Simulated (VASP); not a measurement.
# Ba3Na (P4mm) in VASP: single point with PBEsol

Aim: the single point of Ba3Na with PBEsol.

All numbers are computed with VASP 6.6.1; they aren't measurements. Logs are shortened: lines on timing, memory, paths and dates and some standing lists are left out, and cuts for length are marked.

### Step 1. The cell of the first run

It takes space group P4mm (No. 99, tetragonal). Conventional cell: a = 6.233 Å, b = 6.233 Å, c = 6.233 Å, α = 90.00°, β = 90.00°, γ = 90.00°. Na (site symmetry 4mm) has 12 Ba at 4.41 Å within 5.8 Å. Within 5.6 Å of Ba (site symmetry 2mm) lie 8 Ba at 4.30 to 4.51 Å and 4 Na at 4.41 Å. Within 5.6 Å of Ba (site symmetry 4mm) lie 8 Ba at 4.30 to 4.51 Å and 4 Na at 4.41 Å.

### Step 2. Single point, PBEsol (one atom moved)

INCAR

```
SYSTEM = Ba3Na
PREC = Accurate
ENCUT = 520
EDIFF = 1E-6
ISMEAR = 0
SIGMA = 0.1
LREAL = .False.
LASPH = .True.
NELM = 100
ALGO = Fast
ISIF = 2
LWAVE = .False.
LCHARG = .False.
GGA = PS
NBANDS = 26
```

KPOINTS

```
Automatic mesh
0
Gamma
  6 6 6
  0 0 0
```

POSCAR

```
Ba3Na
1.0
    6.2325870800      0.0000000000      0.0000000000
    0.0000000000      6.2325870800      0.0000000000
    0.0000000000      0.0000000000      6.2325870800
Na Ba
1 3
Direct
    0.0000000000      0.0000000000      0.0000000000
    0.0000000000      0.5000000000      0.5000000000
    0.5000000000      0.0240670524      0.5000000000
    0.5000000000      0.5000000000      0.0000000000
```

Potentials or basis: VASP PAW PBE potentials, release 64 (Na_pv, Ba_sv).

Command:

```
> cat potpaw_PBE.64/Na_pv/POTCAR potpaw_PBE.64/Ba_sv/POTCAR > POTCAR
> mpirun -np 1 vasp_std > vasp.out
```

OUTCAR:

```text
SYSTEM = Ba3Na
   PREC = Accurate
   ENCUT = 520
   EDIFF = 1E-6
   ISMEAR = 0
   LREAL = .False.
   LASPH = .True.
   NELM = 100
   ISIF = 2
   GGA = PS

 ion  position               nearest neighbor table
   1  0.000  0.000  0.000-
   2  0.000  0.500  0.500-   3 4.30   3 4.30   4 4.41   4 4.41   4 4.41   4 4.41   3 4.51   3 4.51

   3  0.500  0.024  0.500-   2 4.30   4 4.30   4 4.30   2 4.30   4 4.51   4 4.51   2 4.51   2 4.51

   4  0.500  0.500  0.000-   3 4.30   3 4.30   2 4.41   2 4.41   2 4.41   2 4.41   3 4.51   3 4.51

  LATTYP: Found a simple cubic cell.
 ALAT       =     6.2325870800

  Lattice vectors:

 A1 = (   6.2325870800,   0.0000000000,   0.0000000000)
 A2 = (   0.0000000000,   6.2325870800,   0.0000000000)
 A3 = (   0.0000000000,   0.0000000000,   6.2325870800)

Analysis of symmetry for initial positions (statically):
=====================================================================
 Subroutine PRICEL returns:
 Original cell was already a primitive cell.

 Routine SETGRP: Setting up the symmetry group for a
 simple cubic supercell.

 Subroutine GETGRP returns: Found  8 space group operations
 (whereof  8 operations were pure point group operations)
 out of a pool of 48 trial point group operations.

The static configuration has the point symmetry C_4v.

Analysis of symmetry for dynamics (positions and initial velocities):
=====================================================================
 Subroutine PRICEL returns:
 Original cell was already a primitive cell.

 Routine SETGRP: Setting up the symmetry group for a
 simple cubic supercell.

 Subroutine GETGRP returns: Found  8 space group operations
 (whereof  8 operations were pure point group operations)
 out of a pool of 48 trial point group operations.

The dynamic configuration has the point symmetry C_4v.

 Subroutine INISYM returns: Found  8 space group operations
 (whereof  8 operations are pure point group operations),
 and found     1 'primitive' translations

----------------------------------------------------------------------------------------

                                     Primitive cell

  volume of cell :     242.1057

  direct lattice vectors                    reciprocal lattice vectors
     6.232587080  0.000000000  0.000000000     0.160447016  0.000000000  0.000000000
     0.000000000  6.232587080  0.000000000     0.000000000  0.160447016  0.000000000
     0.000000000  0.000000000  6.232587080     0.000000000  0.000000000  0.160447016

  length of vectors
     6.232587080  6.232587080  6.232587080     0.160447016  0.160447016  0.160447016

  position of ions in fractional coordinates (direct lattice)
     0.000000000  0.000000000  0.000000000
     0.000000000  0.500000000  0.500000000
     0.500000000  0.024067052  0.500000000
     0.500000000  0.500000000  0.000000000

  ion indices of the primitive-cell ions
   primitive index   ion index
                 1           1
                 2           2
                 3           3
                 4           4

----------------------------------------------------------------------------------------

 KPOINTS: Automatic mesh

Automatic generation of k-mesh.
 Grid dimensions read from file:
 generate k-points for:    6    6    6

 Generating k-lattice:

  Cartesian coordinates                     Fractional coordinates (reciprocal lattice)
     0.026741169  0.000000000  0.000000000     0.166666667  0.000000000  0.000000000
     0.000000000  0.026741169  0.000000000     0.000000000  0.166666667  0.000000000
     0.000000000  0.000000000  0.026741169     0.000000000  0.000000000  0.166666667

  Length of vectors
     0.026741169  0.026741169  0.026741169

  Shift w.r.t. Gamma in fractional coordinates (k-lattice)
     0.000000000  0.000000000  0.000000000

 Subroutine IBZKPT returns following result:
 ===========================================

 Found     40 irreducible k-points:

 Following reciprocal coordinates:
            Coordinates               Weight
  0.000000  0.000000  0.000000      1.000000
  0.166667  0.000000  0.000000      4.000000
  0.000000  0.166667  0.000000      2.000000
  0.333333  0.000000  0.000000      4.000000
  0.000000  0.333333  0.000000      2.000000
  0.500000  0.000000  0.000000      2.000000
[... 16 lines left out ...]
  0.166667  0.166667  0.166667      8.000000
  0.333333  0.166667  0.166667     16.000000
 [... further k-points ...]
   k-points           NKPTS =     40   k-points in BZ     NKDIM =     40   number of bands    NBANDS=     26
   number of dos      NEDOS =    301   number of ions     NIONS =      4
   total plane-waves  NPLWV = 110592
   dimension x,y,z NGX =    48 NGY =   48 NGZ =   48
   dimension x,y,z NGXF=    96 NGYF=   96 NGZF=   96
   ions per type =               1   3
   NGX,Y,Z   is equivalent  to a cutoff of  12.80, 12.80, 12.80 a.u.
   NGXF,Y,Z  is equivalent  to a cutoff of  25.61, 25.61, 25.61 a.u.
 SYSTEM =  Ba3Na
   PREC   = accura    normal or accurate (medium, high low for compatibility)
   ISTART =      0    job   : 0-new  1-cont  2-samecut
   ICHARG =      2    charge: 1-file 2-atom 10-const
   ISPIN  =      1    spin polarized calculation?
   LNONCOLLINEAR =      F non collinear calculations
   LSORBIT =      F    spin-orbit coupling
   LASPH  =      T    aspherical Exc in radial PAW
   ENCUT  =  520.0 eV  38.22 Ry    6.18 a.u.  11.59 11.59 11.59*2*pi/ulx,y,z
   NELM   =    100;   NELMIN=  2; NELMDL= -5     # of ELM steps
   EDIFF  = 0.1E-05   stopping-criterion for ELM
   LREAL  =      F    real-space projection
   EDIFFG = 0.1E-04   stopping-criterion for IOM
   NSW    =      0    number of steps for IOM
   IBRION =     -1    ionic relax: 0-MD 1-quasi-New 2-CG
   NFREE  =      0    steps in history (QN), initial steepest desc. (CG)
   ISIF   =      2    stress and relaxation
   ISYM   =      2    0-nonsym 1-usesym 2-fastsym
   POTIM  = 0.5000    time-step for ionic-motion
   TEBEG  =    0.0;   TEEND  =   0.0 temperature during run
   PSTRESS=    0.0 pullay stress
   NELECT =      37.0000    total number of electrons
   NUPDOWN=      -1.0000    fix difference up-down
   EMIN   =  10.00;   EMAX   =-10.00  energy-range for DOS
   EFERMI =   0.00;   METHOD = LEGACY
   ISMEAR =     0;   SIGMA  =   0.10  broadening in eV -4-tet -1-fermi 0-gaus
   EFERMI_NEDOS =   21; number of points for ismear=-14 and -15
   IALGO  =     68    algorithm
   IMIX   =      4    mixing-type and parameters
     AMIX     =   0.40;   BMIX     =  1.00
     AMIX_MAG =   1.60;   BMIX_MAG =  1.00
  volume/ion in A,a.u.               =      60.53       408.45
  Fermi-wavevector in a.u.,A,eV,Ry     =   0.875267  1.654014 10.423311  0.766092
  Thomas-Fermi vector in A             =   1.994914
   LORBIT       =      0    0 simple, 1 ext, 2 COOP (PROOUT), +10 PAW based schemes
   GGA     = PS    functional components
   LHFCALC =     F    Hartree Fock is set to
   AEXX    =    0.0000 exact exchange contribution
   IVDW    =     0    specifies the selected vdW correction
   LEPSILON=     F    determine dielectric tensor
   LRPA    =     F    only Hartree local field effects (RPA)
 non-spin polarized calculation
 RMM-DIIS sequential band-by-band and
 Gauss-broadening in eV      SIGMA  =   0.10
  energy-cutoff  :      520.00
  volume of cell :      242.11
 maximum number of plane-waves:      6619
 NGX is ok and might be reduce to    48
   NGX = 23   NGY = 23   NGZ = 23

 number of electron      37.0000026 magnetization

 Free energy of the ion-electron system (eV)
  ---------------------------------------------------
  ext. energy  EPLUGINS =         0.00000000
  ---------------------------------------------------
  free energy    TOTEN  =        -7.54484608 eV

  energy without entropy =       -7.51691605  energy(sigma->0) =       -7.53088106

 E-fermi :   1.1679     XC(G=0):  -7.1212

 val. band max:        1.1277011903   @ k =   0.3333   0.1667   0.5000
 cond. band min:       1.1955016609   @ k =   0.3333   0.3333   0.1667
 fundamental gap:      0.0678004706
 Fermi energy:         1.1678530765

 k-point     1 :       0.0000    0.0000    0.0000
  band No.  band energies     occupation
      1     -27.9578      2.00000
      2     -27.9096      2.00000
      3     -27.9093      2.00000
      4     -23.2458      2.00000
      5     -23.2457      2.00000
      6     -23.2457      2.00000
[... 18 lines left out ...]
     25       2.9222      0.00000
     26       3.6710      0.00000

 k-point     2 :       0.1667    0.0000    0.0000
  band No.  band energies     occupation
      1     -27.9550      2.00000
      2     -27.9124      2.00000
      3     -27.9093      2.00000
      4     -23.2458      2.00000
      5     -23.2457      2.00000
      6     -23.2457      2.00000
[... 18 lines left out ...]
     25       2.7853      0.00000
     26       3.5307      0.00000

 k-point     3 :       0.0000    0.1667    0.0000
  band No.  band energies     occupation
      1     -27.9551      2.00000
      2     -27.9119      2.00000
      3     -27.9096      2.00000
      4     -23.2458      2.00000
      5     -23.2457      2.00000
      6     -23.2457      2.00000
[... 18 lines left out ...]
     25       2.7647      0.00000
     26       3.4959      0.00000

 k-point     4 :       0.3333    0.0000    0.0000
  band No.  band energies     occupation
      1     -27.9477      2.00000
      2     -27.9196      2.00000
      3     -27.9093      2.00000
      4     -23.2458      2.00000
      5     -23.2457      2.00000
      6     -23.2457      2.00000
[... 18 lines left out ...]
     25       2.7219      0.00000
     26       3.1485      0.00000
[... 496 lines left out ...]
      1     -27.9261      2.00000
      2     -27.9252      2.00000
      3     -27.9252      2.00000
      4     -23.2458      2.00000
      5     -23.2457      2.00000
      6     -23.2457      2.00000
[... 18 lines left out ...]
     25       2.5457      0.00000
     26       2.8958      0.00000

 k-point    23 :       0.1667    0.1667    0.1667
  band No.  band energies     occupation
      1     -27.9500      2.00000
      2     -27.9135      2.00000
      3     -27.9131      2.00000
      4     -23.2458      2.00000
      5     -23.2457      2.00000
      6     -23.2457      2.00000
[... 18 lines left out ...]
     25       2.5647      0.00000
     26       3.7951      0.00000

 k-point    24 :       0.3333    0.1667    0.1667
  band No.  band energies     occupation
      1     -27.9435      2.00000
      2     -27.9199      2.00000
      3     -27.9132      2.00000
      4     -23.2458      2.00000
      5     -23.2457      2.00000
      6     -23.2457      2.00000
[... 18 lines left out ...]
     25       2.4179      0.00000
     26       3.4353      0.00000

 [... further k-points ...]
[... 5 lines left out ...]
  --------------------------------------------------------------------------------------
  -------------------------------------------------------------------------------------
  Total       -1.0267783     -1.0532768     -1.0267783      0.0000000     -0.0000000      0.0000000
  in kB       -6.7948866     -6.9702448     -6.7948866      0.0000000     -0.0000000      0.0000000
  external PRESSURE =      -6.8533393 kB  Pullay stress =       0.0000000 kB

 VOLUME and BASIS-vectors are now :
 -----------------------------------------------------------------------------
  energy-cutoff  :      520.00
  volume of cell :      242.11
      direct lattice vectors                 reciprocal lattice vectors
     6.232587080  0.000000000  0.000000000     0.160447016  0.000000000  0.000000000
     0.000000000  6.232587080  0.000000000     0.000000000  0.160447016  0.000000000
     0.000000000  0.000000000  6.232587080     0.000000000  0.000000000  0.160447016

 POSITION                                       TOTAL-FORCE (eV/Angst)
 -----------------------------------------------------------------------------------
      0.00000      0.00000      0.00000         0.000000      0.018844     -0.000000
      0.00000      3.11629      3.11629        -0.000000      0.134083     -0.000000
      3.11629      0.15000      3.11629        -0.000000     -0.287009      0.000000
      3.11629      3.11629      0.00000        -0.000000      0.134083     -0.000000
 -----------------------------------------------------------------------------------
    total drift:                                0.000000     -0.000138      0.000000

  FREE ENERGIE OF THE ION-ELECTRON SYSTEM (eV)
  ---------------------------------------------------
  free  energy   TOTEN  =        -7.5448460766 eV

  energy  without entropy=       -7.5169160474  energy(sigma->0) =       -7.53088106
```

Wall time 2.5 min (1 thread of Intel Xeon 6975P-C (Granite Rapids), shared host); peak memory 0.45 GiB.

Results:

- Free energy: -7.5448 eV
- Pressure: -0.7 GPa
- Largest force: 0.287 eV/Å
- Band gap on the k mesh: zero (an odd number of electrons rules out a gap without spin polarisation)

Forces in eV/Å, atoms in the order of the input:
```
Na   0.000  0.019  0.000
Ba   0.000  0.134  0.000
Ba   0.000 -0.287  0.000
Ba   0.000  0.134  0.000
```

Caveat: the cell differs from its parent crystal (one atom moved); the PAW data sets were made with another functional, which shifts forces and pressure a little; spin-orbit coupling is left out, which moves the levels of the heavy elements.

The gap in the log of VASP goes by the Fermi energy; the results here count the filled bands.